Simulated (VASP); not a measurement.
# SiGe (P6_3mc) in VASP: notebook

The runs below take SiGe through single point, with HSE06, PBE.

Program: VASP 6.6.1. These are calculated values, not measurements. Logs are shortened: lines on timing, memory, paths and dates and some standing lists are left out, and cuts for length are marked.

### Step 1. Starting point

It takes space group P6_3mc (No. 186, hexagonal). Conventional cell: a = 3.904 Å, b = 3.904 Å, c = 6.451 Å, α = 90.00°, β = 90.00°, γ = 120.00°. Ge (site symmetry 3m) has 4 Si at 2.40 to 2.41 Å as nearest neighbours. Around Si (site symmetry 3m) lie 4 Ge at 2.40 to 2.41 Å.

The cell comes from a database or a generator and needn't be the stable form of this composition.

### Step 2. Single point, HSE06

The input, POSCAR:

```
SiGe
1.0
    3.9044512986      0.0000000000      0.0000000000
   -1.9522256493      3.3813540124      0.0000000000
    0.0000000000      0.0000000000      6.4507830000
Ge Si
2 2
Direct
    0.3333333333      0.6666666667      0.0003920000
    0.6666666667      0.3333333333      0.5003920000
    0.3333333333      0.6666666667      0.3746070000
    0.6666666667      0.3333333333      0.8746070000
```

The input, INCAR.step1:

```
SYSTEM = SiGe
PREC     = Accurate       ! precision mode
ENCUT    = 400            ! plane-wave cutoff, eV
EDIFF    = 1E-5           ! SCF threshold, eV
ISMEAR   = 0              ! smearing method
SIGMA    = 0.01           ! smearing width, eV
LREAL    = .False.        ! projectors in reciprocal space
LASPH    = .True.         ! aspherical terms in the spheres
NELM     = 100            ! most SCF steps
ALGO     = Normal         ! electronic algorithm
ISIF     = 2              ! what is computed and relaxed
LWAVE    = .True.         ! write WAVECAR
LCHARG   = .False.        ! write CHGCAR
NKRED    = 1            
NBANDS   = 26             ! bands
GGA      = PE             ! functional
```

The input, INCAR.step2:

```
SYSTEM = SiGe
PREC     = Accurate       ! precision mode
ENCUT    = 400            ! plane-wave cutoff, eV
EDIFF    = 1E-6           ! SCF threshold, eV
ISMEAR   = 0              ! smearing method
SIGMA    = 0.01           ! smearing width, eV
LREAL    = .False.        ! projectors in reciprocal space
LASPH    = .True.         ! aspherical terms in the spheres
NELM     = 100            ! most SCF steps
ALGO     = Normal         ! electronic algorithm
ISIF     = 2              ! what is computed and relaxed
LWAVE    = .False.        ! write WAVECAR
LCHARG   = .False.        ! write CHGCAR
GGA      = PE             ! functional
LHFCALC  = .True.         ! exact exchange
HFSCREEN = 0.2            ! screening, 1/A
PRECFOCK = Fast         
NKRED    = 1            
NBANDS   = 26             ! bands
ISTART   = 1
```

The input, KPOINTS:

```
Automatic mesh
0
Gamma
  3 3 2
  0 0 0
```

Potentials or basis: VASP PAW PBE potentials, release 64 (Ge_d, Si).

Launch:

```bash
$ cat potpaw_PBE.64/Ge_d/POTCAR potpaw_PBE.64/Si/POTCAR > POTCAR
$ cp INCAR.step1 INCAR
$ mpirun -np 1 vasp_std > vasp.out
$ cp INCAR.step2 INCAR
$ mpirun -np 1 vasp_std > vasp.out
```

OUTCAR:

```text
SYSTEM = SiGe
   PREC = Accurate
   ENCUT = 400
   EDIFF = 1E-6
   ISMEAR = 0
   LREAL = .False.
   LASPH = .True.
   NELM = 100
   ISIF = 2
   GGA = PE
   LHFCALC = .True.
   HFSCREEN = 0.2
   PRECFOCK = Fast
   NKRED = 1
   ISTART = 1

 Found      6 irreducible k-points:

 Following reciprocal coordinates:
            Coordinates               Weight
  0.000000  0.000000  0.000000      1.000000
  0.333333  0.000000  0.000000      6.000000
  0.333333  0.333333  0.000000      2.000000
  0.000000  0.000000  0.500000      1.000000
  0.333333  0.000000  0.500000      6.000000
  0.333333  0.333333  0.500000      2.000000
   k-points           NKPTS =      6   k-points in BZ     NKDIM =     18   number of bands    NBANDS=     26
   number of dos      NEDOS =    301   number of ions     NIONS =      4
   total plane-waves  NPLWV =  32928
   dimension x,y,z NGX =    28 NGY =   28 NGZ =   42
   dimension x,y,z NGXF=    56 NGYF=   56 NGZF=   84
   ions per type =               2   2
   NGX,Y,Z   is equivalent  to a cutoff of  11.92, 11.92, 10.82 a.u.
   NGXF,Y,Z  is equivalent  to a cutoff of  23.84, 23.84, 21.65 a.u.
 SYSTEM =  SiGe
   PREC   = accura    normal or accurate (medium, high low for compatibility)
   ISTART =      1    job   : 0-new  1-cont  2-samecut
   ICHARG =      0    charge: 1-file 2-atom 10-const
   ISPIN  =      1    spin polarized calculation?
   LNONCOLLINEAR =      F non collinear calculations
   LSORBIT =      F    spin-orbit coupling
   LASPH  =      T    aspherical Exc in radial PAW
   ENCUT  =  400.0 eV  29.40 Ry    5.42 a.u.   6.37  6.37 10.52*2*pi/ulx,y,z
   NELM   =    100;   NELMIN=  2; NELMDL=  0     # of ELM steps
   EDIFF  = 0.1E-05   stopping-criterion for ELM
   LREAL  =      F    real-space projection
   EDIFFG = 0.1E-04   stopping-criterion for IOM
   NSW    =      0    number of steps for IOM
   IBRION =     -1    ionic relax: 0-MD 1-quasi-New 2-CG
   NFREE  =      0    steps in history (QN), initial steepest desc. (CG)
   ISIF   =      2    stress and relaxation
   ISYM   =      3    0-nonsym 1-usesym 2-fastsym
   POTIM  = 0.5000    time-step for ionic-motion
   TEBEG  =    0.0;   TEEND  =   0.0 temperature during run
   PSTRESS=    0.0 pullay stress
   NELECT =      36.0000    total number of electrons
   NUPDOWN=      -1.0000    fix difference up-down
   EMIN   =  10.00;   EMAX   =-10.00  energy-range for DOS
   EFERMI =   0.00;   METHOD = LEGACY
   ISMEAR =     0;   SIGMA  =   0.01  broadening in eV -4-tet -1-fermi 0-gaus
   EFERMI_NEDOS =   21; number of points for ismear=-14 and -15
   IALGO  =     38    algorithm
   IMIX   =      1    mixing-type and parameters
     AMIX     =   0.40;   BMIX     =  1.00
     AMIX_MAG =   1.60;   BMIX_MAG =  1.00
  volume/ion in A,a.u.               =      21.29       143.68
  Fermi-wavevector in a.u.,A,eV,Ry     =   1.228631  2.321775 20.538443  1.509533
  Thomas-Fermi vector in A             =   2.363549
   LORBIT       =      0    0 simple, 1 ext, 2 COOP (PROOUT), +10 PAW based schemes
   GGA     = PE    functional components
   LHFCALC =     T    Hartree Fock is set to
   PRECFOCK=fast      Normal, Fast or Accurate (Low or Medium for compatibility)
   ENCUT4O =  -1.0   cutoff for four orbital integrals eV
   NKREDX  =     1    reduce k-point grid by
   NKREDY  =     1    reduce k-point grid by
   NKREDZ  =     1    reduce k-point grid by
   AEXX    =    0.2500 exact exchange contribution
   HFSCREEN=    0.2000 screening length (either q_TF or 0.3 A-1)
   HFSCREENC=   0.2000 screening length for correlation (either q_TF or 0.3 A-1)
   ENCUTFOCK=  -1.0 apply spherical cutoff to Coloumb kernel
   IVDW    =     0    specifies the selected vdW correction
   LEPSILON=     F    determine dielectric tensor
   LRPA    =     F    only Hartree local field effects (RPA)
 non-spin polarized calculation
 Gauss-broadening in eV      SIGMA  =   0.01
  energy-cutoff  :      400.00
  volume of cell :       85.17
 maximum number of plane-waves:      1559
 NGX is ok and might be reduce to    28
  NGX = 16; NGY = 16; NGZ = 28

 number of electron      35.9999982 magnetization

 Free energy of the ion-electron system (eV)
  ---------------------------------------------------
  ext. energy  EPLUGINS =         0.00000000
  ---------------------------------------------------
  free energy    TOTEN  =       -22.55374412 eV

  energy without entropy =      -22.55374412  energy(sigma->0) =      -22.55374412

 E-fermi :   5.3205     XC(G=0):  -8.0168

 val. band max:        5.2564487329   @ k =   0.0000   0.0000   0.0000
 cond. band min:       6.5140727413   @ k =   0.0000   0.0000   0.0000
 fundamental gap:      1.2576240084
 Fermi energy:         5.3204767098

 k-point     1 :       0.0000    0.0000    0.0000
  band No.  band energies     occupation
      1     -22.3349      2.00000
      2     -22.3346      2.00000
      3     -22.3173      2.00000
      4     -22.3173      2.00000
      5     -22.3124      2.00000
      6     -22.3124      2.00000
[... 18 lines left out ...]
     25      10.4913      0.00000
     26      12.7338      0.00000

 k-point     2 :       0.3333    0.0000    0.0000
  band No.  band energies     occupation
      1     -22.3327      2.00000
      2     -22.3311      2.00000
      3     -22.3195      2.00000
      4     -22.3168      2.00000
      5     -22.3144      2.00000
      6     -22.3101      2.00000
[... 18 lines left out ...]
     25      13.0046      0.00000
     26      13.8199      0.00000

 k-point     3 :       0.3333    0.3333    0.0000
  band No.  band energies     occupation
      1     -22.3299      2.00000
      2     -22.3299      2.00000
      3     -22.3184      2.00000
      4     -22.3166      2.00000
      5     -22.3166      2.00000
      6     -22.3101      2.00000
[... 18 lines left out ...]
     25      12.4826      0.00000
     26      12.4826      0.00000

 k-point     4 :       0.0000    0.0000    0.5000
  band No.  band energies     occupation
      1     -22.3348      2.00000
      2     -22.3348      2.00000
      3     -22.3150      2.00000
      4     -22.3150      2.00000
      5     -22.3150      2.00000
      6     -22.3150      2.00000
[... 18 lines left out ...]
     25      12.4695      0.00000
     26      12.4695      0.00000

 k-point     5 :       0.3333    0.0000    0.5000
  band No.  band energies     occupation
      1     -22.3324      2.00000
      2     -22.3324      2.00000
      3     -22.3164      2.00000
      4     -22.3164      2.00000
      5     -22.3134      2.00000
      6     -22.3134      2.00000
[... 18 lines left out ...]
     25      13.6163      0.00000
     26      13.6163      0.00000

 k-point     6 :       0.3333    0.3333    0.5000
  band No.  band energies     occupation
      1     -22.3308      2.00000
      2     -22.3308      2.00000
      3     -22.3157      2.00000
      4     -22.3157      2.00000
      5     -22.3141      2.00000
      6     -22.3141      2.00000
[... 18 lines left out ...]
     25      13.0038      0.00000
     26      13.0039      0.00000

------------------------ aborting loop because EDIFF is reached ----------------------------------------

  FORCE on cell =-STRESS in cart. coord.  units (eV):
  Direction    XX          YY          ZZ          XY          YZ          ZX
  --------------------------------------------------------------------------------------
  -------------------------------------------------------------------------------------
  Total        0.9067011      0.9067011     -0.7250086      0.0000000      0.0000000      0.0000000
  in kB       17.0573527     17.0573527    -13.6392546      0.0000000      0.0000000      0.0000000
  external PRESSURE =       6.8251503 kB  Pullay stress =       0.0000000 kB

 VOLUME and BASIS-vectors are now :
 -----------------------------------------------------------------------------
  energy-cutoff  :      400.00
  volume of cell :       85.17
      direct lattice vectors                 reciprocal lattice vectors
     3.904451299  0.000000000  0.000000000     0.256117934  0.147869758  0.000000000
    -1.952225649  3.381354012  0.000000000     0.000000000  0.295739516  0.000000000
     0.000000000  0.000000000  6.450783000     0.000000000  0.000000000  0.155019941

 POSITION                                       TOTAL-FORCE (eV/Angst)
 -----------------------------------------------------------------------------------
     -0.00000      2.25424      0.00253        -0.000000      0.000000     -0.059769
      1.95223      1.12712      3.22792         0.000000      0.000000     -0.059769
     -0.00000      2.25424      2.41651        -0.000000     -0.000000      0.059769
      1.95223      1.12712      5.64190        -0.000000      0.000000      0.059769
 -----------------------------------------------------------------------------------
    total drift:                                0.000002     -0.000007      0.001564

  FREE ENERGIE OF THE ION-ELECTRON SYSTEM (eV)
  ---------------------------------------------------
  free  energy   TOTEN  =       -22.5537441154 eV

  energy  without entropy=      -22.5537441154  energy(sigma->0) =      -22.55374412
```

Run time: 3.4 min. Hardware: 1 thread of Intel Xeon Platinum 8488C (Sapphire Rapids), shared host; peak memory 0.28 GiB.

The run converged, but some of its settings lie outside the range that counts as converged, so its numbers aren't taken as properties of the crystal.

What came out:

* Free energy: -22.5537 eV
* Pressure: 0.7 GPa
* Largest force: 0.060 eV/Å
* Band gap on the k mesh: 1.26 eV, direct

Caveat: the k mesh is coarse (spacing up to 0.62 Å⁻¹), so the values aren't converged, least of all with exact exchange; the PAW data sets were made with another functional, which shifts forces and pressure a little; an odd mesh through Γ misses points on the zone boundary, where band edges often lie.

### Step 3. Single point, HSE06

POSCAR is that of step 2.

INCAR.step1 is that of step 2.

Changes to INCAR.step2 since step 2:

```diff
@@ -16,3 +16,3 @@
 HFSCREEN = 0.2            ! screening, 1/A
-PRECFOCK = Fast         
+PRECFOCK = Low          
 NKRED    = 1
```

The input, KPOINTS:

```
Automatic mesh
0
Gamma
  4 4 2
  0 0 0
```

Potentials or basis: VASP PAW PBE potentials, release 64 (Ge_d, Si).

Launch:

```bash
$ cat potpaw_PBE.64/Ge_d/POTCAR potpaw_PBE.64/Si/POTCAR > POTCAR
$ cp INCAR.step1 INCAR
$ mpirun -np 1 vasp_std > vasp.out
$ cp INCAR.step2 INCAR
$ mpirun -np 1 vasp_std > vasp.out
```

It took 4.1 min on 1 thread of Intel Xeon Platinum 8488C (Sapphire Rapids), shared host; peak memory 0.28 GiB.

The run converged, but some of its settings lie outside the range that counts as converged, so its numbers aren't taken as properties of the crystal.

What came out:

```
Free energy            : -22.9836 eV
Pressure               : 0.1 GPa
Largest force          : 0.034 eV/Å
Band gap on the k mesh : 1.04 eV, indirect (least direct gap 1.17 eV)
```

Caveat: the k mesh is coarse (spacing up to 0.49 Å⁻¹), so the values aren't converged, least of all with exact exchange; the PAW data sets were made with another functional, which shifts forces and pressure a little.

[end of part 1 of 2]
